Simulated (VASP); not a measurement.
# HgPbSe2: structure and properties in VASP, part 5 of 7

Aim: relax HgPbSe2, then compute properties on the relaxed cell. The cell is invented: it takes the structure of a Materials Project entry for CdHgSe2 (space group 115 there), with some of its atoms replaced by other elements, volume scaled by an estimate. It may not be a known or stable phase.

VASP 6.6.1, plane waves and PAW; the level of theory is named at each step.

So far, gap on the k-mesh (eV): step 2 (rough relaxation of the start cell) 0.860; step 3 (relaxing cell and atoms (MS2)) 0.429; step 4 (single point with fields (MS2)) 0.429; step 6 (density of states (MS2)) 0.653; step 7 (volume scan with MS2) 0.360.

### 8. Volume scan with MS2 (run 2)

Level of this step: MS2; plane waves and PAW (Pb_d, Hg, Se); invented cell (VASP).

INCAR

```
SYSTEM = HgPbSe2
PREC = Accurate
ENCUT = 400
EDIFF = 1E-06
NELM = 100
ISMEAR = 0
SIGMA = 0.05
LREAL = .FALSE.
ALGO = Normal
METAGGA = MS2
LASPH = .TRUE.
NBANDS = 25
LORBIT = 11
LWAVE = .FALSE.
LCHARG = .FALSE.
KPAR = 2
ISIF = 2
```

POSCAR

```
HgPbSe2
1.0
    4.4935059696      0.0000000000      0.0000000000
    0.0000000000      4.4935059696      0.0000000000
    0.0000000000      0.0000000000      6.5060018596
Pb Hg Se
1 1 2
Direct
    0.5000000000      0.5000000000      0.5000000000
    0.0000000000      0.0000000000      0.0000000000
    0.5000000000      0.0000000000      0.2163099030
    0.0000000000      0.5000000000      0.7836900970
```

KPOINTS

```
Automatic mesh
0
Gamma
5 5 4
0 0 0
```

Potentials, in the order of the species: Pb_d, Hg and Se (PBE family, release 64).

Started as:

```console
$ mpirun -np 2 vasp_std
```

What it wrote:

```text
[... set-up lines as in an earlier step ...]
 entering main loop
       N       E                     dE             d eps       ncg     rms          rms(c)
DAV:   1     0.317966431282E+03    0.31797E+03   -0.14473E+04   900   0.113E+03
DAV:   2     0.237014041378E+02   -0.29427E+03   -0.28520E+03   931   0.322E+02
DAV:   3    -0.255495746222E+01   -0.26256E+02   -0.25341E+02  1199   0.106E+02
DAV:   4    -0.330613142405E+01   -0.75117E+00   -0.74971E+00   976   0.207E+01
DAV:   5    -0.332703972717E+01   -0.20908E-01   -0.20904E-01  1275   0.348E+00    0.184E+01
DAV:   6     0.254421914294E+02    0.28769E+02   -0.57819E+01   927   0.115E+02    0.125E+01
DAV:   7     0.257083722794E+02    0.26618E+00   -0.22409E+00  1008   0.161E+01    0.467E+00
DAV:   8     0.257987168750E+02    0.90345E-01   -0.41303E-01  1038   0.753E+00    0.149E+00
DAV:   9     0.258020698154E+02    0.33529E-02   -0.59267E-02  1042   0.224E+00    0.557E-01
DAV:  10     0.257994269521E+02   -0.26429E-02   -0.10998E-02  1027   0.917E-01    0.198E-01
DAV:  11     0.257995427879E+02    0.11584E-03   -0.16457E-03  1055   0.381E-01    0.544E-02
DAV:  12     0.257994269064E+02   -0.11588E-03   -0.19881E-04   972   0.111E-01    0.257E-02
DAV:  13     0.257994008101E+02   -0.26096E-04   -0.48817E-05  1027   0.573E-02    0.145E-02
DAV:  14     0.257994011322E+02    0.32211E-06   -0.18569E-05  1174   0.480E-02    0.476E-03
DAV:  15     0.257993991498E+02   -0.19824E-05   -0.64199E-07   670   0.563E-03    0.133E-03
DAV:  16     0.257993988971E+02   -0.25271E-06   -0.13270E-07   516   0.301E-03
   1 F= 0.25799399E+02 E0= 0.25799399E+02  d E =-.404154E-09
```

It took 47 s on 2 MPI ranks of AMD EPYC 9R45, shared host; peak memory 0.37 GiB; 91 s of CPU time.

From OUTCAR (step 8):

```text
   ENCUT  =  400.0 eV  29.40 Ry    5.42 a.u.   7.33  7.33 10.61*2*pi/ulx,y,z

   NELECT =      38.0000    total number of electrons

 E-fermi :   2.5413

 k-point     1 :       0.0000    0.0000    0.0000
  band No.  band energies     occupation
    ...
     15      -0.5322      2.00000
     16      -0.5322      2.00000
     17       1.1755      2.00000
     18       1.4010      2.00000
     19       1.4010      2.00000
     20       3.6349      0.00000
     21       3.8908      0.00000
     22       5.2941      0.00000
     23       5.2941      0.00000
     24       6.2044      0.00000
    ...

  Total        1.4365306      1.4365306      1.5523173      0.0000000      0.0000000      0.0000000
  in kB       17.5202632     17.5202632     18.9324252      0.0000000      0.0000000      0.0000000
  external PRESSURE =      17.9909839 kB  Pullay stress =       0.0000000 kB

 POSITION                                       TOTAL-FORCE (eV/Angst)
 -----------------------------------------------------------------------------------
      2.24675      2.24675      3.25300        -0.000000      0.000000      0.000000
      0.00000      0.00000      0.00000         0.000000      0.000000      0.000000
      2.24675      0.00000      1.40731         0.000000      0.000000     -0.010683
      0.00000      2.24675      5.09869         0.000000      0.000000      0.010683
 -----------------------------------------------------------------------------------
    total drift:                                0.000000      0.000000      0.000000

  FREE ENERGIE OF THE ION-ELECTRON SYSTEM (eV)
  ---------------------------------------------------
  free  energy   TOTEN  =        25.7993988971 eV

  energy  without entropy=       25.7993988975  energy(sigma->0) =       25.79939890

[... 4 parts as in an earlier step ...]

[... 12 further parts left out ...]
```

Numbers from this step:

```yaml
free_energy_toten: 25.80 eV
fermi_energy: 2.541 eV
pressure: 1.799 GPa
gap_on_the_k_mesh: 0.3852 eV
least_direct_gap_on_the_k_mesh: 0.8810 eV
```

The pressure falls from 2.87 to 1.80 GPa.

The run ends at a pressure of 1.80 GPa, with forces up to 0.011 eV/Å.

### 9. Volume scan with MS2 (run 3)

INCAR is that of step 8.

POSCAR

```
HgPbSe2
1.0
    4.5244966452      0.0000000000      0.0000000000
    0.0000000000      4.5244966452      0.0000000000
    0.0000000000      0.0000000000      6.5508722558
Pb Hg Se
1 1 2
Direct
    0.5000000000      0.5000000000      0.5000000000
    0.0000000000      0.0000000000      0.0000000000
    0.5000000000      0.0000000000      0.2163099030
    0.0000000000      0.5000000000      0.7836900970
```

KPOINTS is that of step 8.

Started as:

```console
$ mpirun -np 2 vasp_std
```

What it wrote:

```text
[... set-up lines as in an earlier step ...]
 entering main loop
       N       E                     dE             d eps       ncg     rms          rms(c)
DAV:   1     0.316937041885E+03    0.31694E+03   -0.14256E+04   900   0.113E+03
DAV:   2     0.240001506406E+02   -0.29294E+03   -0.28383E+03   958   0.322E+02
DAV:   3    -0.215135622630E+01   -0.26152E+02   -0.25409E+02  1176   0.108E+02
DAV:   4    -0.284577162219E+01   -0.69442E+00   -0.69275E+00   960   0.205E+01
[...]
DAV:  14     0.257760895457E+02    0.33565E-06   -0.19468E-05  1229   0.490E-02    0.483E-03
DAV:  15     0.257760874446E+02   -0.21011E-05   -0.68541E-07   664   0.587E-03    0.146E-03
DAV:  16     0.257760872032E+02   -0.24133E-06   -0.13782E-07   498   0.292E-03
   1 F= 0.25776087E+02 E0= 0.25776087E+02  d E =-.662843E-10
```

The job ended after 50 s (2 MPI ranks; peak memory 0.39 GiB).

OUTCAR, selected parts (step 9):

```text
  Total        0.6838920      0.6838920      0.7504013      0.0000000      0.0000000      0.0000000
  in kB        8.1706849      8.1706849      8.9652932      0.0000000      0.0000000      0.0000000
  external PRESSURE =       8.4355543 kB  Pullay stress =       0.0000000 kB

 POSITION                                       TOTAL-FORCE (eV/Angst)
 -----------------------------------------------------------------------------------
      2.26225      2.26225      3.27544        -0.000000     -0.000000      0.000000
      0.00000      0.00000      0.00000         0.000000      0.000000      0.000000
      2.26225      0.00000      1.41702        -0.000000      0.000000     -0.004645
      0.00000      2.26225      5.13385         0.000000      0.000000      0.004645
 -----------------------------------------------------------------------------------
    total drift:                                0.000000      0.000000      0.000000

  FREE ENERGIE OF THE ION-ELECTRON SYSTEM (eV)
  ---------------------------------------------------
  free  energy   TOTEN  =        25.7760872032 eV

  energy  without entropy=       25.7760872033  energy(sigma->0) =       25.77608720

[... 1 part as in an earlier step ...]

[... 2 further parts left out ...]
[key lines of the parts left out:]
E-fermi :   2.3502
```

The pressure falls from 1.80 to 0.84 GPa.

The run ends at a pressure of 0.84 GPa, with forces up to 0.0046 eV/Å.

### 10. Volume scan with MS2 (run 4)

INCAR is that of step 9.

POSCAR

```
HgPbSe2
1.0
    4.5550684959      0.0000000000      0.0000000000
    0.0000000000      4.5550684959      0.0000000000
    0.0000000000      0.0000000000      6.5951362489
Pb Hg Se
1 1 2
Direct
    0.5000000000      0.5000000000      0.5000000000
    0.0000000000      0.0000000000      0.0000000000
    0.5000000000      0.0000000000      0.2163099030
    0.0000000000      0.5000000000      0.7836900970
```

KPOINTS is that of step 9.

Started as:

```console
$ mpirun -np 2 vasp_std
```

What it wrote:

```text
[... set-up lines as in an earlier step ...]
 entering main loop
       N       E                     dE             d eps       ncg     rms          rms(c)
DAV:   1     0.314915927572E+03    0.31492E+03   -0.14290E+04   900   0.112E+03
DAV:   2     0.243493940905E+02   -0.29057E+03   -0.28084E+03   939   0.321E+02
DAV:   3    -0.168228360671E+01   -0.26032E+02   -0.25450E+02  1191   0.107E+02
DAV:   4    -0.238279060873E+01   -0.70051E+00   -0.69888E+00   976   0.205E+01
[...]
DAV:  14     0.257683126286E+02    0.57358E-07   -0.18972E-05  1205   0.488E-02    0.459E-03
DAV:  15     0.257683102443E+02   -0.23843E-05   -0.77545E-07   667   0.616E-03    0.149E-03
DAV:  16     0.257683101481E+02   -0.96248E-07   -0.12934E-07   530   0.278E-03
   1 F= 0.25768310E+02 E0= 0.25768310E+02  d E =-.116179E-10
```

It took 50 s on 2 MPI ranks; peak memory 0.4 GiB; 98 s of CPU time.

Parts of OUTCAR (step 10):

```text
  Total       -0.0177922     -0.0177922      0.0007611      0.0000000      0.0000000      0.0000000
  in kB       -0.2083183     -0.2083183      0.0089111      0.0000000      0.0000000      0.0000000
  external PRESSURE =      -0.1359085 kB  Pullay stress =       0.0000000 kB

 POSITION                                       TOTAL-FORCE (eV/Angst)
 -----------------------------------------------------------------------------------
      2.27753      2.27753      3.29757        -0.000000      0.000000      0.000000
      0.00000      0.00000      0.00000         0.000000     -0.000000      0.000000
      2.27753      0.00000      1.42659        -0.000000     -0.000000      0.001995
      0.00000      2.27753      5.16854        -0.000000     -0.000000     -0.001995
 -----------------------------------------------------------------------------------
    total drift:                                0.000000      0.000000      0.000000

  FREE ENERGIE OF THE ION-ELECTRON SYSTEM (eV)
  ---------------------------------------------------
  free  energy   TOTEN  =        25.7683101481 eV

  energy  without entropy=       25.7683101481  energy(sigma->0) =       25.76831015

[... 2 parts as in an earlier step ...]

[... 1 further part left out ...]
[key lines of the parts left out:]
E-fermi :   2.1676
```

The pressure falls from 0.84 to -0.01 GPa.

The run ends at a pressure of -0.01 GPa, with forces up to 0.0020 eV/Å.

### 11. Volume scan with MS2 (run 5)

INCAR is that of step 10.

POSCAR

```
HgPbSe2
1.0
    4.5852353916      0.0000000000      0.0000000000
    0.0000000000      4.5852353916      0.0000000000
    0.0000000000      0.0000000000      6.6388139208
Pb Hg Se
1 1 2
Direct
    0.5000000000      0.5000000000      0.5000000000
    0.0000000000      0.0000000000      0.0000000000
    0.5000000000      0.0000000000      0.2163099030
    0.0000000000      0.5000000000      0.7836900970
```

KPOINTS is that of step 10.

Started as:

```console
$ mpirun -np 2 vasp_std
```

What it wrote:

```text
[... set-up lines as in an earlier step ...]
 entering main loop
       N       E                     dE             d eps       ncg     rms          rms(c)
DAV:   1     0.313882385398E+03    0.31388E+03   -0.14174E+04   900   0.111E+03
DAV:   2     0.253308506228E+02   -0.28855E+03   -0.28008E+03   944   0.320E+02
DAV:   3    -0.121094853793E+01   -0.26542E+02   -0.26220E+02  1190   0.108E+02
DAV:   4    -0.192062830287E+01   -0.70968E+00   -0.70809E+00   968   0.207E+01
[...]
DAV:  14     0.257742823548E+02    0.19400E-06   -0.18946E-05  1204   0.489E-02    0.465E-03
DAV:  15     0.257742796934E+02   -0.26614E-05   -0.88975E-07   710   0.645E-03    0.160E-03
DAV:  16     0.257742796309E+02   -0.62469E-07   -0.13848E-07   538   0.284E-03
   1 F= 0.25774280E+02 E0= 0.25774280E+02  d E =-.185951E-10
```

It took 50 s on 2 MPI ranks; peak memory 0.4 GiB.

Parts of OUTCAR (step 11):

```text
  Total       -0.6677505     -0.6677505     -0.6973294      0.0000000      0.0000000      0.0000000
  in kB       -7.6649798     -7.6649798     -8.0045103      0.0000000      0.0000000      0.0000000
  external PRESSURE =      -7.7781567 kB  Pullay stress =       0.0000000 kB

 POSITION                                       TOTAL-FORCE (eV/Angst)
 -----------------------------------------------------------------------------------
      2.29262      2.29262      3.31941         0.000000      0.000000      0.000000
      0.00000      0.00000      0.00000        -0.000000      0.000000      0.000000
      2.29262      0.00000      1.43604         0.000000     -0.000000      0.009355
      0.00000      2.29262      5.20277         0.000000      0.000000     -0.009355
 -----------------------------------------------------------------------------------
    total drift:                                0.000000      0.000000      0.000000

  FREE ENERGIE OF THE ION-ELECTRON SYSTEM (eV)
  ---------------------------------------------------
  free  energy   TOTEN  =        25.7742796309 eV

  energy  without entropy=       25.7742796309  energy(sigma->0) =       25.77427963

[... 1 part as in an earlier step ...]

[... 2 further parts left out ...]
[key lines of the parts left out:]
E-fermi :   2.0070
```

The pressure falls from -0.01 to -0.78 GPa.

The run ends at a pressure of -0.78 GPa, with forces up to 0.0094 eV/Å.

### 12. Volume scan with MS2 (run 6)

INCAR is that of step 11.

POSCAR

```
HgPbSe2
1.0
    4.6150104817      0.0000000000      0.0000000000
    0.0000000000      4.6150104817      0.0000000000
    0.0000000000      0.0000000000      6.6819243100
Pb Hg Se
1 1 2
Direct
    0.5000000000      0.5000000000      0.5000000000
    0.0000000000      0.0000000000      0.0000000000
    0.5000000000      0.0000000000      0.2163099030
    0.0000000000      0.5000000000      0.7836900970
```

KPOINTS is that of step 11.

Started as:

```console
$ mpirun -np 2 vasp_std
```

What it wrote:

```text
[... set-up lines as in an earlier step ...]
 entering main loop
       N       E                     dE             d eps       ncg     rms          rms(c)
DAV:   1     0.314548377019E+03    0.31455E+03   -0.14291E+04   900   0.111E+03
DAV:   2     0.259157525091E+02   -0.28863E+03   -0.28045E+03   951   0.320E+02
DAV:   3    -0.747117673830E+00   -0.26663E+02   -0.26222E+02  1190   0.106E+02
DAV:   4    -0.145906687990E+01   -0.71195E+00   -0.71056E+00   959   0.208E+01
[...]
DAV:  14     0.257927017225E+02   -0.70447E-07   -0.18260E-05  1205   0.482E-02    0.445E-03
DAV:  15     0.257926987040E+02   -0.30184E-05   -0.11130E-06   683   0.679E-03    0.211E-03
DAV:  16     0.257926990198E+02    0.31579E-06   -0.12495E-07   554   0.299E-03
   1 F= 0.25792699E+02 E0= 0.25792699E+02  d E =-.232444E-11
```

Run time: 50 s. Hardware: 2 MPI ranks; peak memory 0.41 GiB; 98 s of CPU time.

OUTCAR, selected parts (step 12):

```text
  Total       -1.2721576     -1.2721576     -1.3505231      0.0000000      0.0000000      0.0000000
  in kB      -14.3220290    -14.3220290    -15.2042735      0.0000000      0.0000000      0.0000000
  external PRESSURE =     -14.6161105 kB  Pullay stress =       0.0000000 kB

 POSITION                                       TOTAL-FORCE (eV/Angst)
 -----------------------------------------------------------------------------------
      2.30751      2.30751      3.34096         0.000000      0.000000      0.000000
      0.00000      0.00000      0.00000         0.000000     -0.000000      0.000000
      2.30751      0.00000      1.44537        -0.000000     -0.000000      0.017987
      0.00000      2.30751      5.23656         0.000000     -0.000000     -0.017987
 -----------------------------------------------------------------------------------
    total drift:                                0.000000      0.000000      0.000000

  FREE ENERGIE OF THE ION-ELECTRON SYSTEM (eV)
  ---------------------------------------------------
  free  energy   TOTEN  =        25.7926990198 eV

  energy  without entropy=       25.7926990198  energy(sigma->0) =       25.79269902

[... 1 part as in an earlier step ...]

[... 2 further parts left out ...]
[key lines of the parts left out:]
E-fermi :   1.8085
```

The pressure falls from -0.78 to -1.46 GPa.

The run ends at a pressure of -1.46 GPa, with forces up to 0.018 eV/Å.

### 13. Volume scan with MS2 (run 7)

A prediction first. A parabola through the 6 pressures of evenly scaled cells so far, P = -0.02 -40.6 t +97 t² GPa with t = ln(V/V₁) and V₁ the volume at scale 1, gives -2.05 GPa at t = +0.0583.

INCAR is that of step 12.

POSCAR

```
HgPbSe2
1.0
    4.6444062454      0.0000000000      0.0000000000
    0.0000000000      4.6444062454      0.0000000000
    0.0000000000      0.0000000000      6.7244854850
Pb Hg Se
1 1 2
Direct
    0.5000000000      0.5000000000      0.5000000000
    0.0000000000      0.0000000000      0.0000000000
    0.5000000000      0.0000000000      0.2163099030
    0.0000000000      0.5000000000      0.7836900970
```

KPOINTS is that of step 12.

Started as:

```console
$ mpirun -np 2 vasp_std
```

What it wrote:

```text
[... set-up lines as in an earlier step ...]
 entering main loop
       N       E                     dE             d eps       ncg     rms          rms(c)
DAV:   1     0.318200969761E+03    0.31820E+03   -0.14316E+04   900   0.111E+03
DAV:   2     0.272318602910E+02   -0.29097E+03   -0.28156E+03   978   0.322E+02
DAV:   3    -0.248922828145E+00   -0.27481E+02   -0.26902E+02  1152   0.108E+02
DAV:   4    -0.999554116712E+00   -0.75063E+00   -0.74891E+00   975   0.214E+01
[...]
DAV:  14     0.258221503477E+02   -0.45032E-06   -0.17307E-05  1195   0.467E-02    0.428E-03
DAV:  15     0.258221472444E+02   -0.31034E-05   -0.12932E-06   716   0.774E-03    0.239E-03
DAV:  16     0.258221476350E+02    0.39068E-06   -0.12919E-07   516   0.313E-03
   1 F= 0.25822148E+02 E0= 0.25822148E+02  d E =-.196411E-12
```

The job ended after 49 s (2 MPI ranks; peak memory 0.4 GiB; 96 s of CPU time).

From OUTCAR (step 13):

```text
  Total       -1.8321203     -1.8321203     -1.9622965      0.0000000     -0.0000000     -0.0000000
  in kB      -20.2369524    -20.2369524    -21.6748326      0.0000000     -0.0000000     -0.0000000
  external PRESSURE =     -20.7162458 kB  Pullay stress =       0.0000000 kB

 POSITION                                       TOTAL-FORCE (eV/Angst)
 -----------------------------------------------------------------------------------
      2.32220      2.32220      3.36224        -0.000000      0.000000      0.000000
      0.00000      0.00000      0.00000         0.000000     -0.000000      0.000000
      2.32220      0.00000      1.45457         0.000000     -0.000000      0.026967
      0.00000      2.32220      5.26991         0.000000     -0.000000     -0.026967
 -----------------------------------------------------------------------------------
    total drift:                                0.000000      0.000000      0.000000

  FREE ENERGIE OF THE ION-ELECTRON SYSTEM (eV)
  ---------------------------------------------------
  free  energy   TOTEN  =        25.8221476350 eV

  energy  without entropy=       25.8221476350  energy(sigma->0) =       25.82214764

[... 1 part as in an earlier step ...]

[... 2 further parts left out ...]
[key lines of the parts left out:]
E-fermi :   1.6528
```

The pressure falls from -1.46 to -2.07 GPa. The parabola predicted -2.05 GPa, +0.02 GPa off.

### 14. Side by side

Times are for 2 MPI ranks of AMD EPYC 9R45, shared host. Results by setting:

| no. | volume scale | energy above the lowest point (meV/atom) | pressure (GPa) | gap on the k-mesh (eV) | time | memory (GiB) |
| --- | --- | --- | --- | --- | --- | --- |
| 1 | 0.94 | 17.92 | 2.870 | 0.3604 | 47 s | 0.38 |
| 2 | 0.96 | 7.77 | 1.799 | 0.3852 | 47 s | 0.37 |
| 3 | 0.98 | 1.94 | 0.8436 | 0.4081 | 50 s | 0.39 |
| 4 | 1 | 0 | -0.01359 | 0.4292 | 50 s | 0.4 |
| 5 | 1.02 | 1.49 | -0.7778 | 0.4485 | 50 s | 0.4 |
| 6 | 1.04 | 6.1 | -1.462 | 0.4662 | 50 s | 0.41 |
| 7 | 1.06 | 13.46 | -2.072 | 0.4822 | 49 s | 0.4 |

### 15. Fit for MS2

This step: Birch-Murnaghan fit, MS2; plane waves and PAW; invented cell (VASP 6.6.1).

Derived from the runs above.

Numbers from this step:

```yaml
pressure_derivative_of_the_bulk_modulus: 4.592
r_m_s_error_of_the_fit: 3.59e-6 eV/atom
minimum_inside_the_sampled_range: yes
bulk_modulus: 40.28 GPa
equilibrium_volume_of_the_fit: 34.24 Å³/atom
```

Table of energy above the fitted minimum by volume:

```
volume (Å³/atom)  energy above the fitted minimum (eV/atom)
           32.16                                     0.0179
           32.84                                    0.00778
           33.53                                    0.00195
           34.21                                     1.0e-5
           34.89                                    0.00150
           35.58                                    0.00611
           36.26                                     0.0135
```

The fitted volume lies +0.09 % from the relaxed one.

(Continued in part 6 of 7.)

[Lines on the potential files, build, host, timing and source positions are cut from VASP's logs without a mark.]

[Logs are printed without paths, hosts, clocks, repeated set-up lines and the standing remarks that a program may print on its own settings, such as how far it seeks lower states.]

[Hosts, paths, dates, database ids (printed as entryN), source tags and the programs' standing remarks are cut or masked in the printed files.]

[A measured line is paired with the nearest computed mode of its activity, which favours agreement.]

[In band tables of VASP the shares of atoms and orbitals are scaled to a sum of 1 inside the atoms' spheres.]
